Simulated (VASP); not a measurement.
# Gap of Bi2S2O, level by level, part 2 of 6

Aim: the band gap of Bi2S2O at many levels of theory on one cell, with the cost of each. LASPH is on for some levels and off for others; the table marks which. The start is a computed cell from the Materials Project.

VASP 6.6.1, plane waves and PAW; the level of theory is named at each step.

Still holding for the runs below: Spin-orbit coupling is off here; with elements this heavy it splits and shifts levels by tenths of an eV or more.

So far, least gap on mesh and path (eV): step 2 (bands, level LDA, k 4×4×1) 0.869.

**3. Bands with PBEsol, k 4×4×1**

This step: PBEsol; plane waves and PAW (Bi_d, S, O) (VASP 6.6.1).

PBEsol restores the gradient expansion of exchange and is tuned for the cells of solids.

The input, INCAR:

```
SYSTEM = Bi2S2O
PREC = Accurate
ENCUT = 520
EDIFF = 1E-06
NELM = 100
ISMEAR = 0
SIGMA = 0.02
LREAL = .FALSE.
ALGO = Normal
GGA = PS
NBANDS = 73
LORBIT = 11
LWAVE = .FALSE.
LCHARG = .FALSE.
KPAR = 2
NCORE = 4
```

The input, POSCAR:

```
Bi2S2O
1.0
    3.9541013900      0.0000000000      0.0000000000
    0.0000000000      3.9541013900      0.0000000000
    0.0000000000      0.0000000000     14.0505795800
Bi S O
4 4 2
Direct
    0.0000000000      0.5000000000      0.8664958300
    0.5000000000      0.0000000000      0.1335041700
    0.5000000000      0.0000000000      0.5890931400
    0.0000000000      0.5000000000      0.4109068600
    0.5000000000      0.0000000000      0.8943134100
    0.0000000000      0.5000000000      0.1056865900
    0.0000000000      0.5000000000      0.6874875200
    0.5000000000      0.0000000000      0.3125124800
    0.0000000000      0.0000000000      0.5000000000
    0.5000000000      0.5000000000      0.5000000000
```

The input, KPOINTS:

```
Automatic mesh
0
Gamma
4 4 1
0 0 0
```

The input, KPOINTS_OPT:

```
Line mode
12
Line-mode
Reciprocal
  0.00000000   0.00000000   0.00000000 GAMMA
  0.00000000   0.50000000   0.00000000 X

  0.00000000   0.50000000   0.00000000 X
  0.50000000   0.50000000   0.00000000 M

  0.50000000   0.50000000   0.00000000 M
  0.00000000   0.00000000   0.00000000 GAMMA

  0.00000000   0.00000000   0.00000000 GAMMA
  0.00000000   0.00000000   0.50000000 Z

  0.00000000   0.00000000   0.50000000 Z
  0.00000000   0.50000000   0.50000000 R

  0.00000000   0.50000000   0.50000000 R
  0.50000000   0.50000000   0.50000000 A

  0.50000000   0.50000000   0.50000000 A
  0.00000000   0.00000000   0.50000000 Z

  0.00000000   0.50000000   0.00000000 X
  0.00000000   0.50000000   0.50000000 R

  0.50000000   0.50000000   0.00000000 M
  0.50000000   0.50000000   0.50000000 A
```

PAW data sets: Bi_d, S and O (PBE family, release 64).

The run is started by

```console
mpirun -np 8 vasp_std
```

The log of the run:

```text
[banner, memory and clock lines left out]
running    8 mpi-ranks, on    1 nodes
 distrk:  each k-point on    4 cores,    2 groups
 distr:  one band on    4 cores,    1 groups

 POSCAR found type information on POSCAR BiS O
 POSCAR found :  3 types and      10 ions
 [... a notice as in an earlier step ...]

 LDA part: xc-table for (Slater+PW92), standard interpolation
 POSCAR, INCAR and KPOINTS ok, starting setup
 FFT: planning ... GRIDC
 FFT: planning ... GRID_SOFT
 FFT: planning ... GRID
 WAVECAR not read
 entering main loop
       N       E                     dE             d eps       ncg     rms          rms(c)
DAV:   1     0.114511651734E+04    0.11451E+04   -0.44195E+04   876   0.149E+03
DAV:   2     0.143793532382E+03   -0.10013E+04   -0.93690E+03   876   0.420E+02
DAV:   3    -0.433119787791E+02   -0.18711E+03   -0.17444E+03  1031   0.185E+02
DAV:   4    -0.569165900304E+02   -0.13605E+02   -0.13363E+02  1048   0.495E+01
DAV:   5    -0.574386485939E+02   -0.52206E+00   -0.52151E+00  1096   0.995E+00    0.142E+01
DAV:   6    -0.523199959412E+02    0.51187E+01   -0.12083E+01  1263   0.245E+01    0.784E+00
DAV:   7    -0.521732897807E+02    0.14671E+00   -0.29926E+00  1024   0.650E+00    0.509E+00
DAV:   8    -0.521606295389E+02    0.12660E-01   -0.71625E-01  1064   0.279E+00    0.139E+00
DAV:   9    -0.521557674568E+02    0.48621E-02   -0.43663E-02  1240   0.103E+00    0.305E-01
DAV:  10    -0.521558012389E+02   -0.33782E-04   -0.10632E-02  1112   0.484E-01    0.128E-01
DAV:  11    -0.521558262582E+02   -0.25019E-04   -0.77787E-04  1176   0.110E-01    0.629E-02
DAV:  12    -0.521558717249E+02   -0.45467E-04   -0.19161E-04  1080   0.498E-02    0.255E-02
DAV:  13    -0.521558750508E+02   -0.33259E-05   -0.19179E-05   992   0.159E-02    0.114E-02
DAV:  14    -0.521558749380E+02    0.11284E-06   -0.43173E-06   920   0.845E-03
   1 F= -.52155875E+02 E0= -.52155875E+02  d E =-.230355E-12
 Start KPOINTS_OPT (optional k-point list driver)
k-point batch [1-6\108]
       N       E                     dE             ncg
DAV:   1     0.302788839458E+04    0.99107E+03      876
DAV:   2    -0.297280377211E+04   -0.60007E+04      876
DAV:   3    -0.408248268870E+04   -0.11097E+04     1008
DAV:   4    -0.416217653784E+04   -0.79694E+02     1056
DAV:   5    -0.416522542637E+04   -0.30489E+01     1080
DAV:   6    -0.416535564619E+04   -0.13022E+00     1288
DAV:   7    -0.416535778405E+04   -0.21379E-02     1168
DAV:   8    -0.416535783900E+04   -0.54957E-04     1287
DAV:   9    -0.416535783991E+04   -0.90967E-06      832
[...]
k-point batch [103-108\108]
       N       E                     dE             ncg
DAV:   1     0.269904925523E+04   -0.17561E+05      876
DAV:   2    -0.325157887073E+04   -0.59506E+04      900
DAV:   3    -0.427059730923E+04   -0.10190E+04     1055
DAV:   4    -0.433175814114E+04   -0.61161E+02     1056
DAV:   5    -0.433414809527E+04   -0.23900E+01     1232
DAV:   6    -0.433420516097E+04   -0.57066E-01     1192
DAV:   7    -0.433420705182E+04   -0.18908E-02     1312
DAV:   8    -0.433420708329E+04   -0.31470E-04     1192
DAV:   9    -0.433420708429E+04   -0.10020E-05      832
DAV:  10    -0.433420708438E+04   -0.93514E-07      648
```

Elapsed: 71 s, on 8 MPI ranks of Intel Xeon 6975P-C (Granite Rapids), shared host; peak memory 1.7 GiB.

Parts of OUTCAR (step 3):

```text
 Found      6 irreducible k-points:

   NELECT =      96.0000    total number of electrons

 E-fermi :   5.6939

 k-point     1 :       0.0000    0.0000    0.0000
  band No.  band energies     occupation
    ...
     44       4.4525      2.00000
     45       4.5962      2.00000
     46       4.6630      2.00000
     47       4.8115      2.00000
     48       4.8115      2.00000
     49       6.9428      0.00000
     50       7.6912      0.00000
     51       9.4286      0.00000
     52       9.5961      0.00000
     53       9.5961      0.00000
    ...

 k-point     2 :       0.2500    0.0000    0.0000
  band No.  band energies     occupation
    ...
     44       4.5932      2.00000
     45       4.6684      2.00000
     46       4.7900      2.00000
     47       4.9172      2.00000
     48       4.9418      2.00000
     49       8.1132      0.00000
     50       8.3173      0.00000
     51       8.4067      0.00000
     52       8.5749      0.00000
     53       8.6109      0.00000
    ...

  Total       -1.9105390     -1.9105390     -1.5637653      0.0000000      0.0000000     -0.0000000
  in kB      -13.9340269    -13.9340269    -11.4049218      0.0000000      0.0000000     -0.0000000
  external PRESSURE =     -13.0909919 kB  Pullay stress =       0.0000000 kB

 POSITION                                       TOTAL-FORCE (eV/Angst)
 -----------------------------------------------------------------------------------
      0.00000      1.97705     12.17477         0.000000     -0.000000      0.051146
      1.97705      0.00000      1.87581         0.000000      0.000000     -0.051146
      1.97705      0.00000      8.27710         0.000000      0.000000      0.204127
      0.00000      1.97705      5.77348         0.000000     -0.000000     -0.204127
      1.97705      0.00000     12.56562         0.000000      0.000000      0.092632
      0.00000      1.97705      1.48496         0.000000     -0.000000     -0.092632
      0.00000      1.97705      9.65960         0.000000     -0.000000     -0.162576
      1.97705      0.00000      4.39098         0.000000     -0.000000      0.162576
      0.00000      0.00000      7.02529         0.000000     -0.000000      0.000000
      1.97705      1.97705      7.02529         0.000000     -0.000000      0.000000
 -----------------------------------------------------------------------------------
    total drift:                                0.000000     -0.000000      0.000000

  FREE ENERGIE OF THE ION-ELECTRON SYSTEM (eV)
  ---------------------------------------------------
  free  energy   TOTEN  =       -52.1558749380 eV

  energy  without entropy=      -52.1558749380  energy(sigma->0) =      -52.15587494

 total charge
# of ion       s       p       d       tot
------------------------------------------
    1        1.608   1.054   9.979  12.642
    2        1.608   1.054   9.979  12.642
    3        1.630   0.859  10.010  12.500
    4        1.630   0.859  10.010  12.500
    5        1.350   2.311   0.000   3.662
    6        1.350   2.311   0.000   3.662
    7        1.344   2.331   0.000   3.676
    8        1.344   2.331   0.000   3.676
    9        1.574   3.377   0.000   4.951
   10        1.574   3.377   0.000   4.951
--------------------------------------------------
tot         15.015  19.867  39.979  74.861

[... 9 parts as in an earlier step ...]

[... 5 further parts left out ...]
```

The PAW data sets were made with PBE, which is usual practice but a small mismatch for other functionals.

Numbers from this step:

```yaml
free_energy_toten: -52.1559 eV
fermi_energy: 5.694 eV
pressure: -1.309 GPa
least_gap_on_mesh_and_path: 0.9030 eV
least_direct_gap_on_mesh_and_path: 0.9030 eV
```

Electronic bands along the path, in eV, zero at the valence-band top; v1 is the highest filled band, c1 the lowest empty one:

| point | v4 | v3 | v2 | v1 | c1 | c2 | c3 | c4 |
| --- | --- | --- | --- | --- | --- | --- | --- | --- |
| Γ | -1.02 | -0.95 | -0.80 | -0.80 | 1.33 | 2.08 | 3.81 | 3.98 |
| 0.45 of the way | -0.98 | -0.89 | -0.71 | -0.70 | 2.68 | 2.71 | 2.80 | 2.99 |
| X | -0.52 | -0.52 | -0.02 | -0.02 | 0.92 | 0.92 | 1.48 | 1.48 |
| 0.45 of the way | -1.17 | -1.17 | -0.79 | -0.79 | 2.53 | 2.53 | 3.34 | 3.34 |
| M | -1.51 | -1.51 | -1.20 | -1.20 | 2.81 | 2.81 | 3.90 | 3.90 |
| 0.45 of the way | -1.24 | -1.13 | -0.53 | -0.49 | 1.98 | 2.18 | 2.37 | 3.39 |
| Γ | -1.02 | -0.95 | -0.80 | -0.80 | 1.33 | 2.08 | 3.81 | 3.98 |
| 0.45 of the way | -1.12 | -0.90 | -0.79 | -0.79 | 1.37 | 2.14 | 3.77 | 4.01 |
| Z | -1.14 | -0.92 | -0.78 | -0.78 | 1.43 | 2.20 | 3.75 | 4.06 |
| 0.45 of the way | -0.99 | -0.74 | -0.70 | -0.61 | 2.54 | 2.75 | 3.00 | 3.12 |
| R | -0.55 | -0.55 | -0.02 | -0.02 | 0.92 | 0.92 | 1.48 | 1.48 |
| 0.55 of the way | -1.26 | -1.26 | -1.22 | -1.22 | 2.98 | 2.98 | 3.17 | 3.17 |
| A | -1.52 | -1.52 | -1.06 | -1.06 | 2.99 | 2.99 | 3.66 | 3.66 |
| 0.55 of the way | -0.81 | -0.79 | -0.49 | -0.26 | 1.52 | 1.63 | 2.27 | 3.60 |
| Z | -1.14 | -0.92 | -0.78 | -0.78 | 1.43 | 2.20 | 3.75 | 4.06 |
| jump to X | -0.52 | -0.52 | -0.02 | -0.02 | 0.92 | 0.92 | 1.48 | 1.48 |
| 0.45 of the way | -0.53 | -0.53 | -0.02 | -0.02 | 0.92 | 0.92 | 1.48 | 1.48 |
| R | -0.55 | -0.55 | -0.02 | -0.02 | 0.92 | 0.92 | 1.48 | 1.48 |
| jump to M | -1.51 | -1.51 | -1.20 | -1.20 | 2.81 | 2.81 | 3.90 | 3.90 |
| 0.45 of the way | -1.52 | -1.52 | -1.14 | -1.14 | 2.88 | 2.88 | 3.78 | 3.78 |
| A | -1.52 | -1.52 | -1.06 | -1.06 | 2.99 | 2.99 | 3.66 | 3.66 |

Of the projections kept (Bi, S, O), the largest for each band there; the rest of the weight can lie on other orbitals:

| point | v4 | v3 | v2 | v1 | c1 | c2 | c3 | c4 |
| --- | --- | --- | --- | --- | --- | --- | --- | --- |
| Γ | S 0.91 | S 0.81 | S 0.86 | S 0.86 | Bi 0.81 | Bi 0.77 | Bi 0.61 | Bi 0.75 |
| X | S 0.55 | S 0.55 | S 0.64 | S 0.64 | Bi 0.61 | Bi 0.61 | Bi 0.87 | Bi 0.87 |
| M | S 0.60 | S 0.60 | S 0.90 | S 0.90 | Bi 0.69 | Bi 0.69 | Bi 0.60 | Bi 0.60 |
| Γ | S 0.91 | S 0.81 | S 0.86 | S 0.86 | Bi 0.81 | Bi 0.77 | Bi 0.61 | Bi 0.75 |
| Z | S 0.61 | S 0.93 | S 0.86 | S 0.86 | Bi 0.80 | Bi 0.76 | Bi 0.58 | Bi 0.76 |
| R | S 0.52 | S 0.52 | S 0.65 | S 0.65 | Bi 0.61 | Bi 0.61 | Bi 0.87 | Bi 0.87 |

Force by atom:

| atom | x (eV/Å) | y (eV/Å) | z (eV/Å) | size |
| --- | --- | --- | --- | --- |
| Bi1 | 0.000 | 0.000 | 0.051 | 0.051 |
| Bi2 | 0.000 | 0.000 | -0.051 | 0.051 |
| Bi3 | 0.000 | 0.000 | 0.204 | 0.204 |
| Bi4 | 0.000 | 0.000 | -0.204 | 0.204 |
| S5 | 0.000 | 0.000 | 0.093 | 0.093 |
| S6 | 0.000 | 0.000 | -0.093 | 0.093 |
| S7 | 0.000 | 0.000 | -0.163 | 0.163 |
| S8 | 0.000 | 0.000 | 0.163 | 0.163 |
| O9 | 0.000 | 0.000 | 0.000 | 0.000 |
| O10 | 0.000 | 0.000 | 0.000 | 0.000 |

The gap is 0.90 eV, direct. Against LDA that is +0.03 eV; the cost is about the same.

**4. Bands with r2SCAN, k 4×4×1**

This step: r2SCAN; plane waves and PAW (Bi_d, S, O) (VASP 6.6.1).

r2SCAN adds the kinetic-energy density, costs more than a GGA and is run with LASPH.

Edit INCAR of step 3 so:

```diff
@@ -9,3 +9,4 @@
 ALGO = Normal
-GGA = PS
+METAGGA = R2SCAN
+LASPH = .TRUE.
 NBANDS = 73
```

POSCAR is that of step 3.

KPOINTS is that of step 3.

KPOINTS_OPT is that of step 3.

The run is started by

```console
mpirun -np 8 vasp_std
```

The log of the run:

```text
[banner, memory and clock lines left out]
running    8 mpi-ranks, on    1 nodes
[...]
[... a notice as in an earlier step ...]

 LDA part: xc-table for (None), standard interpolation
 POSCAR, INCAR and KPOINTS ok, starting setup
[...]
entering main loop
       N       E                     dE             d eps       ncg     rms          rms(c)
DAV:   1     0.922714288268E+03    0.92271E+03   -0.45213E+04   876   0.152E+03
DAV:   2    -0.107850633467E+03   -0.10306E+04   -0.96478E+03   876   0.430E+02
DAV:   3    -0.299762709673E+03   -0.19191E+03   -0.17915E+03  1016   0.190E+02
DAV:   4    -0.313863180598E+03   -0.14100E+02   -0.13856E+02  1048   0.513E+01
[...]
DAV:  14    -0.285355744072E+03   -0.62398E-05   -0.35608E-05  1056   0.393E-02    0.124E-02
DAV:  15    -0.285355745212E+03   -0.11403E-05   -0.76010E-06  1088   0.150E-02    0.402E-03
DAV:  16    -0.285355744877E+03    0.33523E-06   -0.75401E-07   568   0.533E-03
   1 F= -.28535574E+03 E0= -.28535574E+03  d E =-.930666E-40
 Start KPOINTS_OPT (optional k-point list driver)
k-point batch [1-6\108]
       N       E                     dE             ncg
DAV:   1     0.301449781063E+04    0.97768E+03      876
DAV:   2    -0.324385716696E+04   -0.62584E+04      884
DAV:   3    -0.439309082452E+04   -0.11492E+04      984
DAV:   4    -0.447320392397E+04   -0.80113E+02     1032
[...]
DAV:   8    -0.447661407627E+04   -0.66591E-04     1288
DAV:   9    -0.447661407744E+04   -0.11772E-05      878
DAV:  10    -0.447661407755E+04   -0.11211E-06      616
[...]
k-point batch [103-108\108]
       N       E                     dE             ncg
DAV:   1     0.267383334702E+04   -0.17586E+05      876
DAV:   2    -0.352468261387E+04   -0.61985E+04      908
DAV:   3    -0.458308496540E+04   -0.10584E+04     1063
DAV:   4    -0.464457227437E+04   -0.61487E+02     1040
DAV:   5    -0.464717555305E+04   -0.26033E+01     1248
DAV:   6    -0.464723662019E+04   -0.61067E-01     1240
DAV:   7    -0.464723784502E+04   -0.12248E-02     1304
DAV:   8    -0.464723788093E+04   -0.35906E-04     1264
DAV:   9    -0.464723788149E+04   -0.56395E-06      784
```

It took 3.4 min on 8 MPI ranks; peak memory 1.7 GiB; 24 min of CPU time.

OUTCAR, selected parts (step 4):

```text
  Total        0.7470598      0.7470598      0.1184456      0.0000000      0.0000000      0.0000000
  in kB        5.4484892      5.4484892      0.8638527      0.0000000      0.0000000      0.0000000
  external PRESSURE =       3.9202770 kB  Pullay stress =       0.0000000 kB

 POSITION                                       TOTAL-FORCE (eV/Angst)
 -----------------------------------------------------------------------------------
      0.00000      1.97705     12.17477         0.000000      0.000000     -0.077443
      1.97705      0.00000      1.87581        -0.000000      0.000000      0.077443
      1.97705      0.00000      8.27710         0.000000      0.000000      0.108881
      0.00000      1.97705      5.77348        -0.000000     -0.000000     -0.108881
      1.97705      0.00000     12.56562         0.000000      0.000000      0.036568
      0.00000      1.97705      1.48496         0.000000     -0.000000     -0.036568
      0.00000      1.97705      9.65960         0.000000     -0.000000      0.024792
      1.97705      0.00000      4.39098         0.000000      0.000000     -0.024792
      0.00000      0.00000      7.02529         0.000000      0.000000      0.000000
      1.97705      1.97705      7.02529         0.000000      0.000000      0.000000
 -----------------------------------------------------------------------------------
    total drift:                                0.000000      0.000000      0.000000

  FREE ENERGIE OF THE ION-ELECTRON SYSTEM (eV)
  ---------------------------------------------------
  free  energy   TOTEN  =      -285.3557448766 eV

  energy  without entropy=     -285.3557448766  energy(sigma->0) =     -285.35574488

[... 2 parts as in an earlier step ...]

[... 1 further part left out ...]
[key lines of the parts left out:]
E-fermi :   5.7789
```

Electronic bands along the path, in eV, zero at the valence-band top; v1 is the highest filled band, c1 the lowest empty one:

| point | v4 | v3 | v2 | v1 | c1 | c2 | c3 | c4 |
| --- | --- | --- | --- | --- | --- | --- | --- | --- |
| Γ | -1.15 | -1.06 | -0.92 | -0.92 | 1.71 | 2.49 | 4.13 | 4.36 |
| 0.45 of the way | -1.08 | -0.97 | -0.83 | -0.77 | 3.00 | 3.08 | 3.14 | 3.24 |
| X | -0.56 | -0.56 | -0.01 | -0.01 | 1.19 | 1.19 | 1.63 | 1.63 |
| 0.45 of the way | -1.26 | -1.26 | -0.89 | -0.89 | 2.88 | 2.88 | 3.66 | 3.66 |
| M | -1.64 | -1.64 | -1.34 | -1.34 | 3.19 | 3.19 | 4.26 | 4.26 |
| 0.45 of the way | -1.38 | -1.19 | -0.61 | -0.56 | 2.22 | 2.56 | 2.61 | 3.73 |
| Γ | -1.15 | -1.06 | -0.92 | -0.92 | 1.71 | 2.49 | 4.13 | 4.36 |
| 0.45 of the way | -1.22 | -1.04 | -0.91 | -0.91 | 1.74 | 2.55 | 4.11 | 4.39 |
| Z | -1.24 | -1.07 | -0.90 | -0.90 | 1.80 | 2.60 | 4.11 | 4.45 |
| 0.45 of the way | -1.10 | -0.84 | -0.82 | -0.68 | 2.87 | 3.08 | 3.36 | 3.41 |
| R | -0.59 | -0.59 | -0.01 | -0.01 | 1.19 | 1.19 | 1.63 | 1.63 |
| 0.55 of the way | -1.38 | -1.38 | -1.34 | -1.34 | 3.34 | 3.34 | 3.52 | 3.52 |
| A | -1.68 | -1.68 | -1.21 | -1.21 | 3.37 | 3.37 | 4.05 | 4.05 |
| 0.55 of the way | -0.89 | -0.86 | -0.54 | -0.34 | 1.78 | 1.86 | 2.64 | 3.99 |
| Z | -1.24 | -1.07 | -0.90 | -0.90 | 1.80 | 2.60 | 4.11 | 4.45 |
| jump to X | -0.56 | -0.56 | -0.01 | -0.01 | 1.19 | 1.19 | 1.63 | 1.63 |
| 0.45 of the way | -0.57 | -0.57 | -0.01 | -0.01 | 1.19 | 1.19 | 1.63 | 1.63 |
| R | -0.59 | -0.59 | -0.01 | -0.01 | 1.19 | 1.19 | 1.63 | 1.63 |
| jump to M | -1.64 | -1.64 | -1.34 | -1.34 | 3.19 | 3.19 | 4.26 | 4.26 |
| 0.45 of the way | -1.66 | -1.66 | -1.28 | -1.28 | 3.26 | 3.26 | 4.16 | 4.16 |
| A | -1.68 | -1.68 | -1.21 | -1.21 | 3.37 | 3.37 | 4.05 | 4.05 |

Of the projections kept (Bi, S, O), the largest for each band there; the rest of the weight can lie on other orbitals:

| point | v4 | v3 | v2 | v1 | c1 | c2 | c3 | c4 |
| --- | --- | --- | --- | --- | --- | --- | --- | --- |
| Γ | S 0.91 | S 0.80 | S 0.86 | S 0.86 | Bi 0.82 | Bi 0.79 | Bi 0.62 | Bi 0.76 |
| X | S 0.53 | S 0.53 | S 0.65 | S 0.65 | Bi 0.65 | Bi 0.65 | Bi 0.88 | Bi 0.88 |
| M | S 0.61 | S 0.61 | S 0.89 | S 0.89 | Bi 0.71 | Bi 0.71 | Bi 0.61 | Bi 0.61 |
| Γ | S 0.91 | S 0.80 | S 0.86 | S 0.86 | Bi 0.82 | Bi 0.79 | Bi 0.62 | Bi 0.76 |
| Z | S 0.64 | S 0.94 | S 0.87 | S 0.87 | Bi 0.82 | Bi 0.78 | Bi 0.59 | Bi 0.77 |
| R | S 0.51 | S 0.51 | S 0.65 | S 0.65 | Bi 0.65 | Bi 0.65 | Bi 0.88 | Bi 0.88 |

The gap is 1.18 eV, direct. Against LDA that is +0.31 eV; this run took 2.9 times the core time.

(Continued in part 3 of 6.)

[Lines on the potential files, build, host, timing and source positions are cut from VASP's logs without a mark.]

[Logs are printed without paths, hosts, clocks, repeated set-up lines and the standing remarks that a program may print on its own settings, such as how far it seeks lower states.]

[Hosts, paths, dates, database ids (printed as entryN), source tags and the programs' standing remarks are cut or masked in the printed files.]

[A measured line is paired with the nearest computed mode of its activity, which favours agreement.]

[In band tables of VASP the shares of atoms and orbitals are scaled to a sum of 1 inside the atoms' spheres.]
